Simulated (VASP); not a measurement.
# Al2Pd (Fm-3m) in VASP: further runs, part 2 of 2

VASP 6.6.1. The steps go on from the part before.

## 3. Single point, PBEsol (volume scaled by 0.45)

The input, INCAR:

```
SYSTEM = Al2Pd
PREC = Accurate
ENCUT = 500
EDIFF = 1E-6
ISMEAR = -1
SIGMA = 0.05
LREAL = .FALSE.
LASPH = .TRUE.
NELM = 120
ALGO = Normal
ISIF = 2
LWAVE = .FALSE.
LCHARG = .TRUE.
GGA = PS
LELF = .TRUE.
LVHAR = .TRUE.
NBANDS = 15
GGA_COMPAT = .FALSE.
```

The input, KPOINTS:

```
Automatic mesh
0
G
  11 11 11
  0 0 0
```

The input, POSCAR:

```
Al2Pd
1.0
    0.0000000000      2.2602569267      2.2602569267
    2.2602569267      0.0000000000      2.2602569267
    2.2602569267      2.2602569267      0.0000000000
Al Pd
2 1
Direct
    0.2500000000      0.2500000000      0.2500000000
    0.7500000000      0.7500000000      0.7500000000
    0.0000000000      0.0000000000      0.0000000000
```

Potentials or basis: VASP PAW PBE potentials, release 64 (Al, Pd).

Run with:

```
cat potpaw_PBE.64/Al/POTCAR potpaw_PBE.64/Pd/POTCAR > POTCAR
mpirun -np 1 vasp_std > vasp.out
```

It took 8.8 s on 1 thread of AMD EPYC 9R45 (Zen 5), shared host; peak memory 0.12 GiB.

Results (log left out):

```
Free energy            : 6.0757 eV
Pressure               : 495.6 GPa
Band gap on the k mesh : zero (band 8 reaches 25.28 eV, above the bottom of band 9 at 18.74 eV)
```

Levels at points of the mesh, in eV from the Fermi level:
```tsv
k point	band 5	band 6	band 7	band 8	band 9	band 10	band 11	band 12
(0.00, 0.00, 0.00)	-9.51	-9.51	3.38	3.38	3.38	9.60	9.60	9.60
```

Caveat: the cell differs from its parent crystal (volume scaled by 0.45); the PAW data sets were made with another functional, which shifts forces and pressure a little.

## 4. Single point, PBEsol (volume scaled by 0.5)

The input, INCAR:

```
SYSTEM = Al2Pd
ALGO = Normal ; EDIFF = 1E-6
ENCUT = 500 ; GGA = PS
GGA_COMPAT = .FALSE. ; ISIF = 2
ISMEAR = -1 ; LASPH = .TRUE.
LCHARG = .FALSE. ; LREAL = .FALSE.
LWAVE = .FALSE. ; NBANDS = 15
NELM = 120 ; PREC = Accurate
SIGMA = 0.05
```

The input, KPOINTS:

```
k-points
0
G
  11 11 11
  0 0 0
```

The input, POSCAR:

```
Al2Pd
1.0
    0.0000000000      2.3410479315      2.3410479315
    2.3410479315      0.0000000000      2.3410479315
    2.3410479315      2.3410479315      0.0000000000
Al Pd
2 1
Direct
    0.2500000000      0.2500000000      0.2500000000
    0.7500000000      0.7500000000      0.7500000000
    0.0000000000      0.0000000000      0.0000000000
```

Run with:

```
cat potpaw_PBE.64/Al/POTCAR potpaw_PBE.64/Pd/POTCAR > POTCAR
mpirun -np 1 vasp_std > vasp.out
```

It took 8.5 s on 1 thread of AMD EPYC 9R45 (Zen 5), shared host; peak memory 0.12 GiB.

It converged, with:

- Free energy: -0.6147 eV
- Pressure: 349.2 GPa
- Band gap on the k mesh: zero (band 8 reaches 22.81 eV, above the bottom of band 9 at 16.40 eV)

Levels at points of the mesh, in eV from the Fermi level:
| k point | band 6 | band 7 | band 8 | band 9 | band 10 | band 11 |
| --- | --- | --- | --- | --- | --- | --- |
| (0.00, 0.00, 0.00) | -8.35 | 3.69 | 3.69 | 3.69 | 8.80 | 8.80 |

Caveat: the cell differs from its parent crystal (volume scaled by 0.5); the PAW data sets were made with another functional, which shifts forces and pressure a little.

## 5. Single point, PBEsol

This run uses another cell than the first one, of 17.11 Å³/atom, 2.500 times its volume.

The input, INCAR:

```
  ALGO = Normal
  EDIFF = 1E-6
  ENCUT = 500
  GGA = PS
  GGA_COMPAT = F
  ISIF = 2
  ISMEAR = -1
  LASPH = T
  LCHARG = F
  LREAL = F
  LWAVE = F
  NBANDS = 15
  NELM = 120
  PREC = Accurate
  SIGMA = 0.05
```

The input, KPOINTS:

```
k-points
0
Gamma
  11 11 11
```

The input, POSCAR:

```
Al2Pd
1.0
    0.0000000000      2.9495355677      2.9495355677
    2.9495355677      0.0000000000      2.9495355677
    2.9495355677      2.9495355677      0.0000000000
Al Pd
2 1
Direct
    0.2500000000      0.2500000000      0.2500000000
    0.7500000000      0.7500000000      0.7500000000
    0.0000000000      0.0000000000      0.0000000000
```

Run with:

```
cat potpaw_PBE.64/Al/POTCAR potpaw_PBE.64/Pd/POTCAR > POTCAR
mpirun -np 1 vasp_std > vasp.out
```

Wall time 16 s (1 thread of AMD EPYC 9R45 (Zen 5), shared host); peak memory 0.16 GiB.

The run converged. Its results:

```
Free energy            : -15.9814 eV
Pressure               : -0.6 GPa
Band gap on the k mesh : zero (band 8 reaches 11.58 eV, above the bottom of band 9 at 6.21 eV)
```

Levels at points of the mesh, in eV from the Fermi level:
```csv
k point,band 6,band 7,band 8,band 9,band 10,band 11
"(0.00, 0.00, 0.00)",-3.67,3.25,4.05,4.05,4.05,4.60
```

Caveat: the PAW data sets were made with another functional, which shifts forces and pressure a little.

## 6. Single point, PBEsol

This run uses another cell than the first one, of 17.11 Å³/atom, 2.500 times its volume.

The input, INCAR:

```
SYSTEM = Al2Pd
ALGO = Normal
EDIFF = 1E-6
ENCUT = 500
GGA = PS
GGA_COMPAT = .False.
ISIF = 2
ISMEAR = -1
LASPH = .True.
LCHARG = .True.
LELF = .True.
LREAL = .False.
LVHAR = .True.
LWAVE = .False.
NBANDS = 15
NELM = 120
PREC = Accurate
SIGMA = 0.05
```

The input, KPOINTS:

```
k-points
0
Gamma
  11 11 11
  0 0 0
```

POSCAR is that of step 5.

Potentials or basis: VASP PAW PBE potentials, release 64 (Al, Pd).

Run with:

```
cat potpaw_PBE.64/Al/POTCAR potpaw_PBE.64/Pd/POTCAR > POTCAR
mpirun -np 1 vasp_std > vasp.out
```

OUTCAR:

```text
SYSTEM = Al2Pd
   EDIFF = 1E-6
   ENCUT = 500
   GGA = PS
   ISIF = 2
   ISMEAR = -1
   LASPH = .True.
   LREAL = .False.
   NELM = 120
   PREC = Accurate

 ion  position               nearest neighbor table
   1  0.250  0.250  0.250-   3 2.55   3 2.55   3 2.55   3 2.55   2 2.95   2 2.95   2 2.95   2 2.95
                             2 2.95   2 2.95
   2  0.750  0.750  0.750-   3 2.55   3 2.55   3 2.55   3 2.55   1 2.95   1 2.95   1 2.95   1 2.95
                             1 2.95   1 2.95
   3  0.000  0.000  0.000-   2 2.55   2 2.55   2 2.55   1 2.55   2 2.55   1 2.55   1 2.55   1 2.55

  LATTYP: Found a face centered cubic cell.
 ALAT       =     5.8990711354
[... 620 lines left out ...]

 [... further k-points ...]
[... 5 lines left out ...]
  --------------------------------------------------------------------------------------
  -------------------------------------------------------------------------------------
  Total       -0.1951572     -0.1951572     -0.1951572      0.0000000      0.0000000     -0.0000000
  in kB       -6.0926237     -6.0926237     -6.0926237      0.0000000      0.0000000     -0.0000000
  external PRESSURE =      -6.0926237 kB  Pullay stress =       0.0000000 kB

 VOLUME and BASIS-vectors are now :
 -----------------------------------------------------------------------------
  energy-cutoff  :      500.00
  volume of cell :       51.32
      direct lattice vectors                 reciprocal lattice vectors
     0.000000000  2.949535568  2.949535568    -0.169518213  0.169518213  0.169518213
     2.949535568  0.000000000  2.949535568     0.169518213 -0.169518213  0.169518213
     2.949535568  2.949535568  0.000000000     0.169518213  0.169518213 -0.169518213

 POSITION                                       TOTAL-FORCE (eV/Angst)
 -----------------------------------------------------------------------------------
      1.47477      1.47477      1.47477         0.000000      0.000000      0.000000
      4.42430      4.42430      4.42430        -0.000000     -0.000000     -0.000000
      0.00000      0.00000      0.00000         0.000000      0.000000      0.000000
 -----------------------------------------------------------------------------------
    total drift:                                0.000000     -0.000000     -0.000000

  FREE ENERGIE OF THE ION-ELECTRON SYSTEM (eV)
  ---------------------------------------------------
  free  energy   TOTEN  =       -15.9814368987 eV

  energy  without entropy=      -15.9697080078  energy(sigma->0) =      -15.97557245
```

Wall time 17 s (1 thread of AMD EPYC 9R45 (Zen 5), shared host); peak memory 0.16 GiB.

What came out:

* Free energy: -15.9814 eV
* Pressure: -0.6 GPa
* Band gap on the k mesh: zero (band 8 reaches 11.58 eV, above the bottom of band 9 at 6.21 eV)

Levels at points of the mesh, in eV from the Fermi level:
| k point | band 4 | band 5 | band 6 | band 7 | band 8 | band 9 | band 10 | band 11 | band 12 | band 13 |
| --- | --- | --- | --- | --- | --- | --- | --- | --- | --- | --- |
| (0.00, 0.00, 0.00) | -4.78 | -3.67 | -3.67 | 3.25 | 4.05 | 4.05 | 4.05 | 4.60 | 4.60 | 4.60 |

Caveat: the PAW data sets were made with another functional, which shifts forces and pressure a little.

## 7. Summary

```tsv
cell	gap on the mesh (eV)	pressure (GPa)
a = 3.196 Å, angles 60.0°, 3 atoms	none	495.6
a = 3.311 Å, angles 60.0°, 3 atoms	none	349.2
a = 4.171 Å, angles 60.0°, 3 atoms	none	-0.6
```

Alike in all rows: task single point; level PBEsol; potentials or basis VASP PAW PBE potentials, release 64 (Al, Pd); no spin polarisation; k mesh 11 × 11 × 11; cutoff (eV) 500; smearing fermi-dirac 0.05 eV.

Caveats: the PAW data sets were made with another functional, which shifts forces and pressure a little.

Absolute energies hang on the potentials; compare differences alone.
